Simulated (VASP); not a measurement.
# CuF2: how cutoff and mesh change the moments, part 2 of 2

How far do the magnetic moments of CuF2 depend on cutoff and mesh? The starting structure is a measured crystal structure from the Crystallography Open Database. The reference starts from antiferromagnetic moments, in one pattern that fits into this cell.

VASP 6.6.1.

Results so far: reference 0.56 μB on Cu; a 6×4×4 mesh 0.56 μB on Cu.

**4. Run with a 14×10×10 mesh (continued)**

Level of this step: PBEsol, spin-polarised from an antiferromagnetic start; plane waves and PAW (Cu, F) (VASP).

OUTCAR, selected parts (step 4):

```text
  Total       -0.3452971     -0.6672640     -0.7447924      0.0000000      0.0000000      0.0578463
  in kB       -8.0509368    -15.5579049    -17.3655560      0.0000000      0.0000000      1.3487432
  external PRESSURE =     -13.6581326 kB  Pullay stress =       0.0000000 kB

 POSITION                                       TOTAL-FORCE (eV/Angst)
 -----------------------------------------------------------------------------------
     -1.39343      2.27000      2.27947        -0.000000      0.000000      0.000000
      0.00000      0.00000      0.00000         0.000000      0.000000      0.000000
     -1.37957      0.90800      3.64715         0.001096      0.155518     -0.157370
      0.51927      3.17800      3.19125        -0.001096      0.155518      0.157370
      1.91271      3.63200      0.91179        -0.001096     -0.155518      0.157370
      0.01386      1.36200      1.36768         0.001096     -0.155518     -0.157370
 -----------------------------------------------------------------------------------
    total drift:                                0.000000      0.000000     -0.000000

  FREE ENERGIE OF THE ION-ELECTRON SYSTEM (eV)
  ---------------------------------------------------
  free  energy   TOTEN  =       -25.2362606525 eV

  energy  without entropy=      -25.2438748051  energy(sigma->0) =      -25.23879870

 magnetization (x)
# of ion       s       p       d       tot
------------------------------------------
    1       -0.004  -0.003   0.572   0.564
    2        0.004   0.003  -0.572  -0.564
    3        0.000  -0.000   0.000   0.000
    4       -0.000   0.000   0.000  -0.000
    5        0.000  -0.000   0.000   0.000
    6       -0.000   0.000   0.000  -0.000
--------------------------------------------------
tot          0.000   0.000   0.000   0.000

[... 1 part as in an earlier step ...]

[... 2 further parts left out ...]
[key lines of the parts left out:]
E-fermi :   1.5124
```

A 14×10×10 mesh: the moments inside the Cu spheres have a mean size of 0.56 μB, and the cell carries 0.00 μB, with a gap of 0.03 eV on the mesh.

**5. Run with a cutoff of 640 eV**

Against step 2 the input has ENCUT = 640.

File INCAR:

```
SYSTEM = CuF2
PREC = Accurate
ENCUT = 640
EDIFF = 1E-06
NELM = 150
ISMEAR = 1
SIGMA = 0.15
LREAL = .FALSE.
ALGO = Normal
GGA = PS
NBANDS = 34
ISPIN = 2
MAGMOM = 0.6 -0.6 0 0 0 0
LMAXMIX = 4
LORBIT = 11
LWAVE = .FALSE.
LCHARG = .FALSE.
KPAR = 4
```

File POSCAR:

```
CuF2
1.0
    3.3200000000      0.0000000000      0.0000000000
    0.0000000000      4.5400000000      0.0000000000
   -2.7868682953      0.0000000000      4.5589330534
Cu F
2 4
Direct
    0.0000000000      0.5000000000      0.5000000000
    0.0000000000      0.0000000000      0.0000000000
    0.2560000000      0.2000000000      0.8000000000
    0.7440000000      0.7000000000      0.7000000000
    0.7440000000      0.8000000000      0.2000000000
    0.2560000000      0.3000000000      0.3000000000
```

File KPOINTS:

```
Automatic mesh
0
Gamma
10 8 6
0 0 0
```

PAW data sets: Cu and F (PBE family, release 64).

Launch:

```sh
> mpirun -np 4 vasp_std
```

Output:

```text
[... set-up lines as in an earlier step ...]
 entering main loop
       N       E                     dE             d eps       ncg     rms          rms(c)
DAV:   1     0.670234929103E+03    0.67023E+03   -0.27880E+04 22500   0.243E+03
DAV:   2     0.705739931039E+02   -0.59966E+03   -0.54963E+03 22744   0.539E+02
DAV:   3    -0.260690740006E+02   -0.96643E+02   -0.92412E+02 24798   0.228E+02
DAV:   4    -0.306580709783E+02   -0.45890E+01   -0.45417E+01 30028   0.528E+01
[...]
DAV:  14    -0.252483513779E+02   -0.11543E-04   -0.59241E-05 33892   0.758E-02    0.194E-02
DAV:  15    -0.252483547303E+02   -0.33524E-05   -0.34882E-06 17940   0.552E-02    0.991E-03
DAV:  16    -0.252483544949E+02    0.23541E-06   -0.37216E-06 12940   0.308E-02
   1 F= -.25248354E+02 E0= -.25250878E+02  d E =0.757132E-02  mag=    -0.0000
```

Run time: 4.1 min. Hardware: 4 MPI ranks of Intel Xeon Platinum 8488C (Sapphire Rapids), shared host; peak memory 3.1 GiB.

From OUTCAR (step 5):

```text
  Total        0.0005390     -0.3074312     -0.3928332      0.0000000      0.0000000      0.0692358
  in kB        0.0125671     -7.1680554     -9.1592851      0.0000000      0.0000000      1.6142987
  external PRESSURE =      -5.4382578 kB  Pullay stress =       0.0000000 kB

 POSITION                                       TOTAL-FORCE (eV/Angst)
 -----------------------------------------------------------------------------------
     -1.39343      2.27000      2.27947         0.000000      0.000000      0.000000
      0.00000      0.00000      0.00000         0.000000      0.000000      0.000000
     -1.37957      0.90800      3.64715         0.002246      0.154131     -0.156644
      0.51927      3.17800      3.19125        -0.002246      0.154131      0.156644
      1.91271      3.63200      0.91179        -0.002246     -0.154131      0.156644
      0.01386      1.36200      1.36768         0.002246     -0.154131     -0.156644
 -----------------------------------------------------------------------------------
    total drift:                                0.000000     -0.000000     -0.000000

  FREE ENERGIE OF THE ION-ELECTRON SYSTEM (eV)
  ---------------------------------------------------
  free  energy   TOTEN  =       -25.2483544949 eV

  energy  without entropy=      -25.2559258156  energy(sigma->0) =      -25.25087827

[... 2 parts as in an earlier step ...]

[... 2 further parts left out ...]
[key lines of the parts left out:]
E-fermi :   1.5084
```

A cutoff of 640 eV: the moments inside the Cu spheres have a mean size of 0.56 μB, and the cell carries 0.00 μB, with a gap of 0.03 eV on the mesh.

**6. The runs compared**

```
               run  mean size of the moment on Cu (μB)  cell (μB)  gap on the mesh (eV)  core minutes
         reference                                0.56        0.0                  0.03           6.8
      a 6×4×4 mesh                                0.56        0.0                  0.03          2.67
   a 14×10×10 mesh                                0.56        0.0                  0.03          23.1
a cutoff of 640 eV                                0.56        0.0                  0.03          16.3
```

Core minutes are wall time times ranks of the run shown, on a shared host.

**7. Results**

| Quantity | Value |
| --- | --- |
| mean size of the moment on Cu, reference | 0.56 μB |
| mean size of the moment on Cu, a 6×4×4 mesh | 0.56 μB |
| mean size of the moment on Cu, a 14×10×10 mesh | 0.56 μB |
| mean size of the moment on Cu, a cutoff of 640 eV | 0.56 μB |

**Reading.** The Cu moment is 0.56 μB in the reference and no setting moves it by more than 0.005 μB. On finer settings it changes by +0.000 μB with a 14×10×10 mesh and +0.000 μB with a cutoff of 640 eV. The functional and the magnetic order aren't tested here. Further runs on this material are not shown.

[Lines on the potential files, build, host, timing and source positions are cut from VASP's logs without a mark.]

[Logs are printed without paths, hosts, clocks, repeated set-up lines and the standing remarks that a program may print on its own settings, such as how far it seeks lower states.]

[Hosts, paths, dates, database ids (printed as entryN), source tags and the programs' standing remarks are cut or masked in the printed files.]
